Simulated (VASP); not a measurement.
# TaAl3 (I4/mmm) in VASP: a series of runs

Runs on TaAl3. Level: PBEsol. Tasks: single point.

Program: VASP 6.6.1. These are calculated values, not measurements. Logs are shortened: lines on timing, memory, paths and dates and some standing lists are left out, and cuts for length are marked.

**1. The cell of the first run**

The structure is tetragonal, space group I4/mmm (No. 139). Conventional cell: a = 3.829 Å, b = 3.829 Å, c = 8.502 Å, α = 90.00°, β = 90.00°, γ = 90.00°. Within 3.6 Å of Ta (site symmetry 4/mmm) lie 12 Al at 2.71 to 2.86 Å. Al (site symmetry 4/mmm) has 4 Ta at 2.71 Å and 8 Al at 2.86 Å within 3.6 Å. Within 3.6 Å of Al (site symmetry -4m2) lie 8 Al at 2.71 to 2.86 Å and 4 Ta at 2.86 Å.

**2. Single point, PBEsol**

Input file INCAR:

```
SYSTEM = TaAl3
ALGO = Normal ; EDIFF = 1E-7
ENCUT = 520 ; GGA = PS
ISIF = 2 ; ISMEAR = 0
LASPH = .True. ; LCHARG = .False.
LREAL = .False. ; LWAVE = .False.
NBANDS = 18 ; NELM = 100
PREC = Accurate ; SIGMA = 0.03
```

Input file KPOINTS:

```
k-points
0
Gamma
  22 22 22
  0 0 0
```

Input file POSCAR:

```
TaAl3
1.0
   -1.9144418908      1.9144418908      4.2512467078
    1.9144418908     -1.9144418908      4.2512467078
    1.9144418908      1.9144418908     -4.2512467078
Ta Al
1 3
Direct
    0.5000000000      0.5000000000      0.0000000000
    0.0000000000      0.0000000000      0.0000000000
    0.7500000000      0.2500000000      0.5000000000
    0.2500000000      0.7500000000      0.5000000000
```

Potentials or basis: VASP PAW PBE potentials, release 64 (Ta_pv, Al).

Command:

```console
cat potpaw_PBE.64/Ta_pv/POTCAR potpaw_PBE.64/Al/POTCAR > POTCAR
mpirun -np 1 vasp_std > vasp.out
```

OUTCAR:

```text
SYSTEM = TaAl3
   EDIFF = 1E-7
   ENCUT = 520
   GGA = PS
   ISIF = 2
   ISMEAR = 0
   LASPH = .True.
   LREAL = .False.
   NELM = 100
   PREC = Accurate

 ion  position               nearest neighbor table
   1  0.500  0.500  0.000-   2 2.71   2 2.71   2 2.71   2 2.71   4 2.86   3 2.86   4 2.86   3 2.86
                             4 2.86   4 2.86   3 2.86   3 2.86
   2  0.000  0.000  0.000-   1 2.71   1 2.71   1 2.71   1 2.71   4 2.86   3 2.86   4 2.86   4 2.86
                             3 2.86   3 2.86   4 2.86   3 2.86
   3  0.750  0.250  0.500-   4 2.71   4 2.71   4 2.71   4 2.71   2 2.86   1 2.86   2 2.86   2 2.86
                             1 2.86   1 2.86   2 2.86   1 2.86
   4  0.250  0.750  0.500-   3 2.71   3 2.71   3 2.71   3 2.71   2 2.86   1 2.86   2 2.86   1 2.86
                             2 2.86   2 2.86   1 2.86   1 2.86

  LATTYP: Found a body centered tetragonal cell.
 ALAT       =     3.8288837816
 C/A-ratio  =     2.2206193503

  Lattice vectors:

 A1 = (  -1.9144418908,   1.9144418908,   4.2512467078)
 A2 = (   1.9144418908,  -1.9144418908,   4.2512467078)
 A3 = (   1.9144418908,   1.9144418908,  -4.2512467078)

Analysis of symmetry for initial positions (statically):
=====================================================================
 Subroutine PRICEL returns:
 Original cell was already a primitive cell.

 Routine SETGRP: Setting up the symmetry group for a
 body centered tetragonal supercell.

 Subroutine GETGRP returns: Found 16 space group operations
 (whereof 16 operations were pure point group operations)
 out of a pool of 16 trial point group operations.

The static configuration has the point symmetry D_4h.

Analysis of symmetry for dynamics (positions and initial velocities):
=====================================================================
 Subroutine PRICEL returns:
 Original cell was already a primitive cell.

 Routine SETGRP: Setting up the symmetry group for a
 body centered tetragonal supercell.

 Subroutine GETGRP returns: Found 16 space group operations
 (whereof 16 operations were pure point group operations)
 out of a pool of 16 trial point group operations.

The dynamic configuration has the point symmetry D_4h.

 Subroutine INISYM returns: Found 16 space group operations
 (whereof 16 operations are pure point group operations),
 and found     1 'primitive' translations

----------------------------------------------------------------------------------------

                                     Primitive cell

  volume of cell :      62.3248

  direct lattice vectors                    reciprocal lattice vectors
    -1.914441891  1.914441891  4.251246708     0.000000000  0.261172722  0.117612558
     1.914441891 -1.914441891  4.251246708     0.261172722  0.000000000  0.117612558
     1.914441891  1.914441891 -4.251246708     0.261172722  0.261172722  0.000000000

  length of vectors
     5.040166076  5.040166076  5.040166076     0.286433072  0.286433072  0.369354006

  position of ions in fractional coordinates (direct lattice)
     0.500000000  0.500000000  0.000000000
     0.000000000  0.000000000  0.000000000
     0.750000000  0.250000000  0.500000000
     0.250000000  0.750000000  0.500000000

  ion indices of the primitive-cell ions
   primitive index   ion index
                 1           1
                 2           2
                 3           3
                 4           4

----------------------------------------------------------------------------------------

 KPOINTS: k-points

Automatic generation of k-mesh.
 Grid dimensions read from file:
 generate k-points for:   22   22   22

 Generating k-lattice:

  Cartesian coordinates                     Fractional coordinates (reciprocal lattice)
     0.000000000  0.011871487  0.005346025     0.045454545  0.000000000  0.000000000
     0.011871487  0.000000000  0.005346025     0.000000000  0.045454545  0.000000000
     0.011871487  0.011871487  0.000000000     0.000000000  0.000000000  0.045454545

  Length of vectors
     0.013019685  0.013019685  0.016788818

  Shift w.r.t. Gamma in fractional coordinates (k-lattice)
     0.000000000  0.000000000  0.000000000

 Subroutine IBZKPT returns following result:
 ===========================================

 Found    834 irreducible k-points:

 Following reciprocal coordinates:
            Coordinates               Weight
  0.000000  0.000000  0.000000      1.000000
  0.045455 -0.000000  0.000000      8.000000
  0.090909 -0.000000  0.000000      8.000000
  0.136364 -0.000000  0.000000      8.000000
  0.181818 -0.000000  0.000000      8.000000
  0.227273 -0.000000  0.000000      8.000000
[... 16 lines left out ...]
  0.500000  0.045455  0.000000     16.000000
 -0.454545  0.045455 -0.000000     16.000000
 [... further k-points ...]
   k-points           NKPTS =    834   k-points in BZ     NKDIM =    834   number of bands    NBANDS=     18
   number of dos      NEDOS =    301   number of ions     NIONS =      4
   total plane-waves  NPLWV =  64000
   dimension x,y,z NGX =    40 NGY =   40 NGZ =   40
   dimension x,y,z NGXF=    80 NGYF=   80 NGZF=   80
   ions per type =               1   3
   NGX,Y,Z   is equivalent  to a cutoff of  13.19, 13.19, 13.19 a.u.
   NGXF,Y,Z  is equivalent  to a cutoff of  26.39, 26.39, 26.39 a.u.
 SYSTEM =  TaAl3
   PREC   = accura    normal or accurate (medium, high low for compatibility)
   ISTART =      0    job   : 0-new  1-cont  2-samecut
   ICHARG =      2    charge: 1-file 2-atom 10-const
   ISPIN  =      1    spin polarized calculation?
   LNONCOLLINEAR =      F non collinear calculations
   LSORBIT =      F    spin-orbit coupling
   LASPH  =      T    aspherical Exc in radial PAW
   ENCUT  =  520.0 eV  38.22 Ry    6.18 a.u.   9.37  9.37  9.37*2*pi/ulx,y,z
   NELM   =    100;   NELMIN=  2; NELMDL= -5     # of ELM steps
   EDIFF  = 0.1E-06   stopping-criterion for ELM
   LREAL  =      F    real-space projection
   EDIFFG = 0.1E-05   stopping-criterion for IOM
   NSW    =      0    number of steps for IOM
   IBRION =     -1    ionic relax: 0-MD 1-quasi-New 2-CG
   NFREE  =      0    steps in history (QN), initial steepest desc. (CG)
   ISIF   =      2    stress and relaxation
   ISYM   =      2    0-nonsym 1-usesym 2-fastsym
   POTIM  = 0.5000    time-step for ionic-motion
   TEBEG  =    0.0;   TEEND  =   0.0 temperature during run
   PSTRESS=    0.0 pullay stress
   NELECT =      20.0000    total number of electrons
   NUPDOWN=      -1.0000    fix difference up-down
   EMIN   =  10.00;   EMAX   =-10.00  energy-range for DOS
   EFERMI =   0.00;   METHOD = LEGACY
   ISMEAR =     0;   SIGMA  =   0.03  broadening in eV -4-tet -1-fermi 0-gaus
   EFERMI_NEDOS =   21; number of points for ismear=-14 and -15
   IALGO  =     38    algorithm
   IMIX   =      4    mixing-type and parameters
     AMIX     =   0.40;   BMIX     =  1.00
     AMIX_MAG =   1.60;   BMIX_MAG =  1.00
  volume/ion in A,a.u.               =      15.58       105.15
  Fermi-wavevector in a.u.,A,eV,Ry     =   1.120808  2.118020 17.091786  1.256211
  Thomas-Fermi vector in A             =   2.257457
   LORBIT       =      0    0 simple, 1 ext, 2 COOP (PROOUT), +10 PAW based schemes
   GGA     = PS    functional components
   LHFCALC =     F    Hartree Fock is set to
   AEXX    =    0.0000 exact exchange contribution
   IVDW    =     0    specifies the selected vdW correction
   LEPSILON=     F    determine dielectric tensor
   LRPA    =     F    only Hartree local field effects (RPA)
 non-spin polarized calculation
 Gauss-broadening in eV      SIGMA  =   0.03
  energy-cutoff  :      520.00
  volume of cell :       62.32
 maximum number of plane-waves:      1696
 NGX is ok and might be reduce to    40
   NGX = 19   NGY = 19   NGZ = 19

 number of electron      20.0000000 magnetization

 Free energy of the ion-electron system (eV)
  ---------------------------------------------------
  ext. energy  EPLUGINS =         0.00000000
  ---------------------------------------------------
  free energy    TOTEN  =       -26.09689869 eV

  energy without entropy =      -26.09648139  energy(sigma->0) =      -26.09669004

 E-fermi :   8.0761     XC(G=0): -11.2499

 val. band max:        8.0737125017   @ k =  -0.4545  -0.4545   0.4091
 cond. band min:       8.0782272788   @ k =  -0.4545   0.4545   0.4091
 fundamental gap:      0.0045147771
 Fermi energy:         8.0761204363

 k-point     1 :       0.0000    0.0000    0.0000
  band No.  band energies     occupation
      1     -26.1253      2.00000
      2     -26.1253      2.00000
      3     -25.9295      2.00000
      4      -2.8990      2.00000
      5       4.0572      2.00000
      6       5.0861      2.00000
[... 10 lines left out ...]
     17      13.0941      0.00000
     18      14.2825      0.00000

 k-point     2 :       0.0455   -0.0000    0.0000
  band No.  band energies     occupation
      1     -26.1263      2.00000
      2     -26.1252      2.00000
      3     -25.9295      2.00000
      4      -2.8704      2.00000
      5       4.0102      2.00000
      6       5.0712      2.00000
[... 10 lines left out ...]
     17      13.1806      0.00000
     18      14.3346      0.00000

 k-point     3 :       0.0909   -0.0000    0.0000
  band No.  band energies     occupation
      1     -26.1294      2.00000
      2     -26.1250      2.00000
      3     -25.9294      2.00000
      4      -2.7845      2.00000
      5       3.8825      2.00000
      6       4.9679      2.00000
[... 10 lines left out ...]
     17      13.4355      0.00000
     18      14.5016      0.00000

 k-point     4 :       0.1364   -0.0000    0.0000
  band No.  band energies     occupation
      1     -26.1342      2.00000
      2     -26.1247      2.00000
      3     -25.9292      2.00000
      4      -2.6423      2.00000
      5       3.6952      2.00000
      6       4.7349      2.00000
[... 375 lines left out ...]
      4      -0.1520      2.00000
      5       0.7152      2.00000
      6       3.2020      2.00000
[... 10 lines left out ...]
     17      13.7770      0.00000
     18      14.6077      0.00000

 k-point    23 :       0.5000    0.0455    0.0000
  band No.  band energies     occupation
      1     -26.1764      2.00000
      2     -26.1229      2.00000
      3     -25.9272      2.00000
      4       0.1650      2.00000
      5       0.3807      2.00000
      6       3.2292      2.00000
[... 10 lines left out ...]
     17      13.7940      0.00000
     18      14.6241      0.00000

 k-point    24 :      -0.4545    0.0455   -0.0000
  band No.  band energies     occupation
      1     -26.1754      2.00000
      2     -26.1230      2.00000
      3     -25.9272      2.00000
      4      -0.3058      2.00000
      5       0.8752      2.00000
      6       3.3066      2.00000
[... 10 lines left out ...]
     17      14.0436      0.00000
     18      14.4746      0.00000

 [... further k-points ...]

------------------------ aborting loop because EDIFF is reached ----------------------------------------

  FORCE on cell =-STRESS in cart. coord.  units (eV):
  Direction    XX          YY          ZZ          XY          YZ          ZX
  --------------------------------------------------------------------------------------
  -------------------------------------------------------------------------------------
  Total        0.0605237      0.0605237      0.0417342      0.0000000     -0.0000000      0.0000000
  in kB        1.5558786      1.5558786      1.0728572      0.0000000     -0.0000000      0.0000000
  external PRESSURE =       1.3948715 kB  Pullay stress =       0.0000000 kB

 VOLUME and BASIS-vectors are now :
 -----------------------------------------------------------------------------
  energy-cutoff  :      520.00
  volume of cell :       62.32
      direct lattice vectors                 reciprocal lattice vectors
    -1.914441891  1.914441891  4.251246708     0.000000000  0.261172722  0.117612558
     1.914441891 -1.914441891  4.251246708     0.261172722  0.000000000  0.117612558
     1.914441891  1.914441891 -4.251246708     0.261172722  0.261172722  0.000000000

 POSITION                                       TOTAL-FORCE (eV/Angst)
 -----------------------------------------------------------------------------------
      0.00000      0.00000      4.25125        -0.000000     -0.000000     -0.000000
      0.00000      0.00000      0.00000        -0.000000     -0.000000     -0.000000
      0.00000      1.91444      2.12562         0.000000      0.000000      0.000000
      1.91444      0.00000      2.12562        -0.000000     -0.000000     -0.000000
 -----------------------------------------------------------------------------------
    total drift:                               -0.000000     -0.000000      0.000000

  FREE ENERGIE OF THE ION-ELECTRON SYSTEM (eV)
  ---------------------------------------------------
  free  energy   TOTEN  =       -26.0968986939 eV

  energy  without entropy=      -26.0964813909  energy(sigma->0) =      -26.09669004
```

Run time: 18 min. Hardware: 1 thread of AMD EPYC 7R13 (Zen 3), shared host; peak memory 0.91 GiB.

What came out:

* Free energy: -26.0969 eV
* Pressure: 0.1 GPa
* Band gap on the k mesh: zero (bands 10 and 11 overlap by 0.45 eV)

Levels at points of the mesh, in eV from the Fermi level:
```csv
k point,band 6,band 7,band 8,band 9,band 10,band 11,band 12,band 13,band 14,band 15
"(0.00, 0.00, 0.00)",-2.99,-2.89,-2.24,-2.24,0.17,1.34,1.34,1.81,1.99,4.42
"(0.50, 0.00, 0.00)",-4.85,-3.26,-2.26,-1.33,-0.31,1.63,1.65,2.58,3.12,4.01
"(0.50, 0.50, 0.00)",-5.36,-4.18,-3.42,-3.05,-2.15,1.13,2.11,2.48,2.81,3.24
"(0.50, 0.50, 0.50)",-3.45,-1.35,-1.35,-1.30,-0.02,-0.02,0.37,2.92,5.34,5.70
```

Caveat: the PAW data sets were made with another functional, which shifts forces and pressure a little; spin-orbit coupling is left out, which moves the levels of the heavy elements.

**3. Single point, PBEsol**

This run uses another cell than the first one, of 15.75 Å³/atom.

Input file INCAR:

```
SYSTEM = TaAl3
PREC = Accurate
ENCUT = 520
EDIFF = 1E-6
ISMEAR = 0
SIGMA = 0.1
LREAL = .FALSE.
LASPH = .TRUE.
NELM = 100
ALGO = Normal
ISIF = 2
LWAVE = .FALSE.
LCHARG = .TRUE.
GGA = PS
LELF = .TRUE.
LVHAR = .TRUE.
NBANDS = 18
```

Input file KPOINTS:

```
Automatic mesh
0
G
  6 6 6
  0 0 0
```

Input file POSCAR:

```
TaAl3
1.0
   -1.9206000000      1.9206000000      4.2701000000
    1.9206000000     -1.9206000000      4.2701000000
    1.9206000000      1.9206000000     -4.2701000000
Ta Al
1 3
Direct
    0.5000000000      0.5000000000      0.0000000000
    0.0000000000      0.0000000000      0.0000000000
    0.7500000000      0.2500000000      0.5000000000
    0.2500000000      0.7500000000      0.5000000000
```

Potentials or basis: VASP PAW PBE potentials, release 64 (Ta_pv, Al).

Command:

```console
cat potpaw_PBE.64/Ta_pv/POTCAR potpaw_PBE.64/Al/POTCAR > POTCAR
mpirun -np 1 vasp_std > vasp.out
```

OUTCAR:

```text
SYSTEM = TaAl3
   PREC = Accurate
   ENCUT = 520
   EDIFF = 1E-6
   ISMEAR = 0
   LREAL = .FALSE.
   LASPH = .TRUE.
   NELM = 100
   ISIF = 2
   GGA = PS

 ion  position               nearest neighbor table
   1  0.500  0.500  0.000-   2 2.72   2 2.72   2 2.72   2 2.72   4 2.87   3 2.87   4 2.87   3 2.87
                             4 2.87   4 2.87   3 2.87   3 2.87
   2  0.000  0.000  0.000-   1 2.72   1 2.72   1 2.72   1 2.72   4 2.87   3 2.87   4 2.87   4 2.87
                             3 2.87   3 2.87   4 2.87   3 2.87
   3  0.750  0.250  0.500-   4 2.72   4 2.72   4 2.72   4 2.72   2 2.87   1 2.87   2 2.87   2 2.87
                             1 2.87   1 2.87   2 2.87   1 2.87
   4  0.250  0.750  0.500-   3 2.72   3 2.72   3 2.72   3 2.72   2 2.87   1 2.87   2 2.87   1 2.87
                             2 2.87   2 2.87   1 2.87   1 2.87

  LATTYP: Found a body centered tetragonal cell.
 ALAT       =     3.8412000000
 C/A-ratio  =     2.2233156305

  Lattice vectors:

 A1 = (  -1.9206000000,   1.9206000000,   4.2701000000)
 A2 = (   1.9206000000,  -1.9206000000,   4.2701000000)
 A3 = (   1.9206000000,   1.9206000000,  -4.2701000000)

Analysis of symmetry for initial positions (statically):
=====================================================================
[... 183 lines left out ...]

 k-point     1 :       0.0000    0.0000    0.0000
  band No.  band energies     occupation
      1     -26.2599      2.00000
      2     -26.2599      2.00000
      3     -26.0596      2.00000
      4      -2.9400      2.00000
      5       3.9636      2.00000
      6       4.9890      2.00000
[... 481 lines left out ...]
      5       1.8116      2.00000
      6       3.9987      2.00000
[... 10 lines left out ...]
     17      14.2790      0.00000
     18      15.2555      0.00000

 [... further k-points ...]

------------------------ aborting loop because EDIFF is reached ----------------------------------------

  FORCE on cell =-STRESS in cart. coord.  units (eV):
  Direction    XX          YY          ZZ          XY          YZ          ZX
  --------------------------------------------------------------------------------------
  -------------------------------------------------------------------------------------
  Total       -0.4714845     -0.4714845     -0.6864246      0.0000000     -0.0000000     -0.0000000
  in kB      -11.9896388    -11.9896388    -17.4554683      0.0000000     -0.0000000     -0.0000000
  external PRESSURE =     -13.8115820 kB  Pullay stress =       0.0000000 kB

 VOLUME and BASIS-vectors are now :
 -----------------------------------------------------------------------------
  energy-cutoff  :      520.00
  volume of cell :       63.00
      direct lattice vectors                 reciprocal lattice vectors
    -1.920600000  1.920600000  4.270100000     0.000000000  0.260335312  0.117093277
     1.920600000 -1.920600000  4.270100000     0.260335312  0.000000000  0.117093277
     1.920600000  1.920600000 -4.270100000     0.260335312  0.260335312  0.000000000

 POSITION                                       TOTAL-FORCE (eV/Angst)
 -----------------------------------------------------------------------------------
      0.00000      0.00000      4.27010         0.000000      0.000000      0.000000
      0.00000      0.00000      0.00000         0.000000      0.000000      0.000000
      0.00000      1.92060      2.13505         0.000000     -0.000000      0.000000
      1.92060      0.00000      2.13505        -0.000000     -0.000000     -0.000000
 -----------------------------------------------------------------------------------
    total drift:                               -0.000000     -0.000000      0.000000

  FREE ENERGIE OF THE ION-ELECTRON SYSTEM (eV)
  ---------------------------------------------------
  free  energy   TOTEN  =       -26.0960201366 eV

  energy  without entropy=      -26.0947533830  energy(sigma->0) =      -26.09538676
```

stdout:

```text
POSCAR found type information on POSCAR TaAl
 POSCAR found :  2 types and       4 ions
 scaLAPACK will be used
 -----------------------------------------------------------------------------
|                                                                             |
|                                                                             |
|     You enforced a specific xc type in the INCAR file but a different       |
|     I HOPE YOU KNOW WHAT YOU ARE DOING!                                     |
|                                                                             |
 -----------------------------------------------------------------------------

 LDA part: xc-table for (Slater+PW92), standard interpolation
 POSCAR, INCAR and KPOINTS ok, starting setup
 FFT: planning ... GRIDC
 FFT: planning ... GRID_SOFT
 FFT: planning ... GRID
 WAVECAR not read
 entering main loop
```

Wall time 35 s (1 thread of AMD EPYC 7R13 (Zen 3), shared host); peak memory 0.22 GiB.

Results:

- Free energy: -26.0960 eV
- Pressure: -1.4 GPa
- Band gap on the k mesh: zero (bands 10 and 11 overlap by 0.35 eV)

Stress tensor (GPa, compression positive):
```
-1.20  0.00  0.00
 0.00 -1.20  0.00
 0.00  0.00 -1.75
```

Caveat: the PAW data sets were made with another functional, which shifts forces and pressure a little; spin-orbit coupling is left out, which moves the levels of the heavy elements.

The gap in the log of VASP goes by the Fermi energy; the results here count the filled bands.